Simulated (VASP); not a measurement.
# CaMg3 (Pm-3m) in VASP: a series of runs

CaMg3 is run at these levels: r2SCAN; tasks: single point.

Program: VASP 6.6.1. These are calculated values, not measurements. Logs are shortened: lines on timing, memory, paths and dates and some standing lists are left out, and cuts for length are marked.

**1. The cell of the first run**

It takes space group Pm-3m (No. 221, cubic). Conventional cell: a = 4.754 Å, b = 4.754 Å, c = 4.754 Å, α = 90.00°, β = 90.00°, γ = 90.00°. Ca (site symmetry m-3m) has 12 Mg at 3.36 Å within 4.4 Å. Within 4.4 Å of Mg (site symmetry 4/mmm) lie 4 Ca at 3.36 Å and 8 Mg at 3.36 Å.

**2. Single point, r2SCAN**

POSCAR reads:

```
CaMg3
1.0
    4.7539474300      0.0000000000      0.0000000000
    0.0000000000      4.7539474300      0.0000000000
    0.0000000000      0.0000000000      4.7539474300
Ca Mg
1 3
Direct
    0.0000000000      0.0000000000      0.0000000000
    0.5000000000      0.5000000000      0.0000000000
    0.5000000000      0.0000000000      0.5000000000
    0.0000000000      0.5000000000      0.5000000000
```

INCAR.step1 reads:

```
PREC = Accurate
ENCUT = 520
ISMEAR = 0
SIGMA = 0.1
LREAL = False
LASPH = True
NELM = 80
NBANDS = 16
GGA = PE
ALGO = Normal
EDIFF = 1E-4
LWAVE = True
LCHARG = False
```

INCAR.step2 reads:

```
PREC = Accurate
ENCUT = 520
EDIFF = 1E-6
ISMEAR = 0
SIGMA = 0.1
LREAL = False
LASPH = True
NELM = 80
ALGO = Normal
ISIF = 2
LWAVE = False
LCHARG = False
METAGGA = R2SCAN
LMIXTAU = True
NBANDS = 16
ISTART = 1
```

KPOINTS reads:

```
regular mesh
0
Gamma
  10 10 10
```

Potentials or basis: VASP PAW PBE potentials, release 64 (Ca_sv, Mg).

Command:

```bash
cat potpaw_PBE.64/Ca_sv/POTCAR potpaw_PBE.64/Mg/POTCAR > POTCAR
cp INCAR.step1 INCAR
mpirun -np 1 vasp_std > vasp.out
cp INCAR.step2 INCAR
mpirun -np 1 vasp_std > vasp.out
```

OUTCAR:

```text
PREC = Accurate
   ENCUT = 520
   EDIFF = 1E-6
   ISMEAR = 0
   LREAL = False
   LASPH = True
   NELM = 80
   ISIF = 2
   METAGGA = R2SCAN
   ISTART = 1

 ion  position               nearest neighbor table
   1  0.000  0.000  0.000-   2 3.36   3 3.36   4 3.36   3 3.36   4 3.36   2 3.36   4 3.36   4 3.36
                             2 3.36   3 3.36   3 3.36   2 3.36
   2  0.500  0.500  0.000-   1 3.36   3 3.36   4 3.36   3 3.36   4 3.36   1 3.36   3 3.36   3 3.36
                             1 3.36   4 3.36   4 3.36   1 3.36
   3  0.500  0.000  0.500-   1 3.36   2 3.36   4 3.36   1 3.36   2 3.36   2 3.36   4 3.36   2 3.36
                             1 3.36   4 3.36   1 3.36   4 3.36
   4  0.000  0.500  0.500-   1 3.36   2 3.36   3 3.36   1 3.36   2 3.36   1 3.36   3 3.36   1 3.36
                             2 3.36   3 3.36   2 3.36   3 3.36

  LATTYP: Found a simple cubic cell.
 ALAT       =     4.7539474300

  Lattice vectors:

 A1 = (   4.7539474300,   0.0000000000,   0.0000000000)
 A2 = (   0.0000000000,   4.7539474300,   0.0000000000)
 A3 = (   0.0000000000,   0.0000000000,   4.7539474300)

Analysis of symmetry for initial positions (statically):
=====================================================================
 Subroutine PRICEL returns:
 Original cell was already a primitive cell.

 Routine SETGRP: Setting up the symmetry group for a
 simple cubic supercell.

 Subroutine GETGRP returns: Found 48 space group operations
 (whereof 48 operations were pure point group operations)
 out of a pool of 48 trial point group operations.

The static configuration has the point symmetry O_h .

Analysis of symmetry for dynamics (positions and initial velocities):
=====================================================================
 Subroutine PRICEL returns:
 Original cell was already a primitive cell.

 Routine SETGRP: Setting up the symmetry group for a
 simple cubic supercell.

 Subroutine GETGRP returns: Found 48 space group operations
 (whereof 48 operations were pure point group operations)
 out of a pool of 48 trial point group operations.

The dynamic configuration has the point symmetry O_h .

 Subroutine INISYM returns: Found 48 space group operations
 (whereof 48 operations are pure point group operations),
 and found     1 'primitive' translations

----------------------------------------------------------------------------------------

                                     Primitive cell

  volume of cell :     107.4393

  direct lattice vectors                    reciprocal lattice vectors
     4.753947430  0.000000000  0.000000000     0.210351506  0.000000000  0.000000000
     0.000000000  4.753947430  0.000000000     0.000000000  0.210351506  0.000000000
     0.000000000  0.000000000  4.753947430     0.000000000  0.000000000  0.210351506

  length of vectors
     4.753947430  4.753947430  4.753947430     0.210351506  0.210351506  0.210351506

  position of ions in fractional coordinates (direct lattice)
     0.000000000  0.000000000  0.000000000
     0.500000000  0.500000000  0.000000000
     0.500000000  0.000000000  0.500000000
     0.000000000  0.500000000  0.500000000

  ion indices of the primitive-cell ions
   primitive index   ion index
                 1           1
                 2           2
                 3           3
                 4           4

----------------------------------------------------------------------------------------

 KPOINTS: regular mesh

Automatic generation of k-mesh.
 Grid dimensions read from file:
 generate k-points for:   10   10   10

 Generating k-lattice:

  Cartesian coordinates                     Fractional coordinates (reciprocal lattice)
     0.021035151  0.000000000  0.000000000     0.100000000  0.000000000  0.000000000
     0.000000000  0.021035151  0.000000000     0.000000000  0.100000000  0.000000000
     0.000000000  0.000000000  0.021035151     0.000000000  0.000000000  0.100000000

  Length of vectors
     0.021035151  0.021035151  0.021035151

  Shift w.r.t. Gamma in fractional coordinates (k-lattice)
     0.000000000  0.000000000  0.000000000

 Subroutine IBZKPT returns following result:
 ===========================================

 Found     56 irreducible k-points:

 Following reciprocal coordinates:
            Coordinates               Weight
  0.000000  0.000000  0.000000      1.000000
  0.100000  0.000000  0.000000      6.000000
  0.200000  0.000000  0.000000      6.000000
  0.300000  0.000000  0.000000      6.000000
  0.400000  0.000000  0.000000      6.000000
  0.500000  0.000000  0.000000      3.000000
[... 16 lines left out ...]
  0.200000  0.100000  0.100000     24.000000
  0.300000  0.100000  0.100000     24.000000
 [... further k-points ...]
   k-points           NKPTS =     56   k-points in BZ     NKDIM =     56   number of bands    NBANDS=     16
   number of dos      NEDOS =    301   number of ions     NIONS =      4
   total plane-waves  NPLWV =  46656
   dimension x,y,z NGX =    36 NGY =   36 NGZ =   36
   dimension x,y,z NGXF=    72 NGYF=   72 NGZF=   72
   ions per type =               1   3
   NGX,Y,Z   is equivalent  to a cutoff of  12.59, 12.59, 12.59 a.u.
   NGXF,Y,Z  is equivalent  to a cutoff of  25.18, 25.18, 25.18 a.u.
 SYSTEM =  unknown system
   PREC   = accura    normal or accurate (medium, high low for compatibility)
   ISTART =      1    job   : 0-new  1-cont  2-samecut
   ICHARG =      0    charge: 1-file 2-atom 10-const
   ISPIN  =      1    spin polarized calculation?
   LNONCOLLINEAR =      F non collinear calculations
   LSORBIT =      F    spin-orbit coupling
   LASPH  =      T    aspherical Exc in radial PAW
   ENCUT  =  520.0 eV  38.22 Ry    6.18 a.u.   8.84  8.84  8.84*2*pi/ulx,y,z
   NELM   =     80;   NELMIN=  2; NELMDL=  0     # of ELM steps
   EDIFF  = 0.1E-05   stopping-criterion for ELM
   LREAL  =      F    real-space projection
   EDIFFG = 0.1E-04   stopping-criterion for IOM
   NSW    =      0    number of steps for IOM
   IBRION =     -1    ionic relax: 0-MD 1-quasi-New 2-CG
   NFREE  =      0    steps in history (QN), initial steepest desc. (CG)
   ISIF   =      2    stress and relaxation
   ISYM   =      2    0-nonsym 1-usesym 2-fastsym
   POTIM  = 0.5000    time-step for ionic-motion
   TEBEG  =    0.0;   TEEND  =   0.0 temperature during run
   PSTRESS=    0.0 pullay stress
   NELECT =      16.0000    total number of electrons
   NUPDOWN=      -1.0000    fix difference up-down
   EMIN   =  10.00;   EMAX   =-10.00  energy-range for DOS
   EFERMI =   0.00;   METHOD = LEGACY
   ISMEAR =     0;   SIGMA  =   0.10  broadening in eV -4-tet -1-fermi 0-gaus
   EFERMI_NEDOS =   21; number of points for ismear=-14 and -15
   IALGO  =     38    algorithm
   IMIX   =      4    mixing-type and parameters
     AMIX     =   0.40;   BMIX     =  1.00
     AMIX_MAG =   1.60;   BMIX_MAG =  1.00
  volume/ion in A,a.u.               =      26.86       181.26
  Fermi-wavevector in a.u.,A,eV,Ry     =   0.867748  1.639807 10.245012  0.752987
  Thomas-Fermi vector in A             =   1.986327
   LORBIT       =      0    0 simple, 1 ext, 2 COOP (PROOUT), +10 PAW based schemes
   METAGGA = R2SCAN    functional components
   LHFCALC =     F    Hartree Fock is set to
   AEXX    =    0.0000 exact exchange contribution
   IVDW    =     0    specifies the selected vdW correction
   LEPSILON=     F    determine dielectric tensor
   LRPA    =     F    only Hartree local field effects (RPA)
 non-spin polarized calculation
 Gauss-broadening in eV      SIGMA  =   0.10
  energy-cutoff  :      520.00
  volume of cell :      107.44
 maximum number of plane-waves:      2945
 NGX is ok and might be reduce to    36
   NGX = 17   NGY = 17   NGZ = 17

 number of electron      15.9999996 magnetization

 Free energy of the ion-electron system (eV)
  ---------------------------------------------------
  ext. energy  EPLUGINS =         0.00000000
  ---------------------------------------------------
  free energy    TOTEN  =       -19.54003513 eV

  energy without entropy =      -19.52884400  energy(sigma->0) =      -19.53443956

 E-fermi :   2.3322     XC(G=0):  -8.8711

 val. band max:        2.3077446862   @ k =   0.3000   0.3000   0.1000
 cond. band min:       2.3694276640   @ k =   0.4000   0.4000   0.4000
 fundamental gap:      0.0616829778
 Fermi energy:         2.3322437952

 k-point     1 :       0.0000    0.0000    0.0000
  band No.  band energies     occupation
      1     -40.6232      2.00000
      2     -20.7744      2.00000
      3     -20.7744      2.00000
      4     -20.7744      2.00000
      5      -3.9569      2.00000
      6       2.0927      1.99930
[... 8 lines left out ...]
     15       8.4995      0.00000
     16       8.4995      0.00000

 k-point     2 :       0.1000    0.0000    0.0000
  band No.  band energies     occupation
      1     -40.6232      2.00000
      2     -20.7756      2.00000
      3     -20.7742      2.00000
      4     -20.7742      2.00000
      5      -3.8827      2.00000
      6       1.4089      2.00000
[... 8 lines left out ...]
     15       7.7743      0.00000
     16       8.5821      0.00000

 k-point     3 :       0.2000    0.0000    0.0000
  band No.  band energies     occupation
      1     -40.6231      2.00000
      2     -20.7788      2.00000
      3     -20.7740      2.00000
      4     -20.7740      2.00000
      5      -3.6617      2.00000
      6       0.4416      2.00000
[... 8 lines left out ...]
     15       6.9364      0.00000
     16       8.6226      0.00000

 k-point     4 :       0.3000    0.0000    0.0000
  band No.  band energies     occupation
      1     -40.6229      2.00000
      2     -20.7829      2.00000
      3     -20.7737      2.00000
      4     -20.7737      2.00000
      5      -3.2987      2.00000
      6      -0.5003      2.00000
[... 8 lines left out ...]
     15       6.3468      0.00000
     16       8.2061      0.00000

 k-point     5 :       0.4000    0.0000    0.0000
  band No.  band energies     occupation
      1     -40.6229      2.00000
      2     -20.7862      2.00000
      3     -20.7734      2.00000
      4     -20.7734      2.00000
      5      -2.8064      2.00000
      6      -1.3514      2.00000
[... 8 lines left out ...]
     15       6.2540      0.00000
     16       7.8727      0.00000

 k-point     6 :       0.5000    0.0000    0.0000
  band No.  band energies     occupation
      1     -40.6228      2.00000
      2     -20.7874      2.00000
      3     -20.7733      2.00000
      4     -20.7733      2.00000
      5      -2.3434      2.00000
      6      -1.9354      2.00000
[... 8 lines left out ...]
     15       5.9658      0.00000
     16       7.7528      0.00000
[... 267 lines left out ...]
 k-point    21 :       0.5000    0.5000    0.0000
  band No.  band energies     occupation
      1     -40.6225      2.00000
      2     -20.7858      2.00000
      3     -20.7858      2.00000
      4     -20.7724      2.00000
      5      -1.0443      2.00000
      6      -0.4350      2.00000
[... 8 lines left out ...]
     15       6.8841      0.00000
     16       6.8841      0.00000

 k-point    22 :       0.1000    0.1000    0.1000
  band No.  band energies     occupation
      1     -40.6231      2.00000
      2     -20.7755      2.00000
      3     -20.7753      2.00000
      4     -20.7753      2.00000
      5      -3.7352      2.00000
      6       1.4070      2.00000
[... 8 lines left out ...]
     15       7.8549      0.00000
     16       7.8549      0.00000

 k-point    23 :       0.2000    0.1000    0.1000
  band No.  band energies     occupation
      1     -40.6230      2.00000
      2     -20.7786      2.00000
      3     -20.7752      2.00000
      4     -20.7751      2.00000
      5      -3.5159      2.00000
      6       0.5552      2.00000
[... 8 lines left out ...]
     15       7.2567      0.00000
     16       7.9520      0.00000

 k-point    24 :       0.3000    0.1000    0.1000
  band No.  band energies     occupation
      1     -40.6229      2.00000
      2     -20.7826      2.00000
      3     -20.7749      2.00000
      4     -20.7748      2.00000
      5      -3.1559      2.00000
      6      -0.3721      2.00000
[... 8 lines left out ...]
     15       6.6814      0.00000
     16       7.7109      0.00000

 [... further k-points ...]

------------------------ aborting loop because EDIFF is reached ----------------------------------------

  FORCE on cell =-STRESS in cart. coord.  units (eV):
  Direction    XX          YY          ZZ          XY          YZ          ZX
  --------------------------------------------------------------------------------------
  -------------------------------------------------------------------------------------
  Total        0.0833241      0.0833241      0.0833241     -0.0000000      0.0000000      0.0000000
  in kB        1.2425623      1.2425623      1.2425623     -0.0000000      0.0000000      0.0000000
  external PRESSURE =       1.2425623 kB  Pullay stress =       0.0000000 kB

 VOLUME and BASIS-vectors are now :
 -----------------------------------------------------------------------------
  energy-cutoff  :      520.00
  volume of cell :      107.44
      direct lattice vectors                 reciprocal lattice vectors
     4.753947430  0.000000000  0.000000000     0.210351506  0.000000000  0.000000000
     0.000000000  4.753947430  0.000000000     0.000000000  0.210351506  0.000000000
     0.000000000  0.000000000  4.753947430     0.000000000  0.000000000  0.210351506

 POSITION                                       TOTAL-FORCE (eV/Angst)
 -----------------------------------------------------------------------------------
      0.00000      0.00000      0.00000         0.000000      0.000000      0.000000
      2.37697      2.37697      0.00000         0.000000      0.000000      0.000000
      2.37697      0.00000      2.37697         0.000000      0.000000      0.000000
      0.00000      2.37697      2.37697         0.000000      0.000000      0.000000
 -----------------------------------------------------------------------------------
    total drift:                                0.000000     -0.000000     -0.000000

  FREE ENERGIE OF THE ION-ELECTRON SYSTEM (eV)
  ---------------------------------------------------
  free  energy   TOTEN  =       -19.5400351293 eV

  energy  without entropy=      -19.5288439963  energy(sigma->0) =      -19.53443956
```

It took 4.7 min on 1 thread of Intel Xeon 8259CL, shared host; peak memory 0.28 GiB.

Results:

```
Free energy            : -19.5400 eV
Pressure               : 0.1 GPa
Band gap on the k mesh : zero (bands 8 and 9 overlap by 1.56 eV)
```

Levels at points of the mesh, in eV from the Fermi level:
| k point | band 6 | band 7 | band 8 | band 9 | band 10 | band 11 |
| --- | --- | --- | --- | --- | --- | --- |
| (0.00, 0.00, 0.00) | -0.24 | -0.24 | 0.31 | 0.31 | 0.31 | 2.34 |
| (0.50, 0.00, 0.00) | -4.27 | 0.52 | 0.60 | 0.60 | 2.39 | 2.39 |
| (0.50, 0.50, 0.00) | -2.77 | -2.77 | -2.12 | 1.52 | 1.52 | 3.05 |
| (0.50, 0.50, 0.50) | -1.75 | -1.75 | -1.60 | -0.96 | -0.96 | -0.96 |

Caveat: the PAW data sets were made with another functional, which shifts forces and pressure a little.

(Continued in part 2 of 2.)

The gap in the log of VASP goes by the Fermi energy; the results here count the filled bands.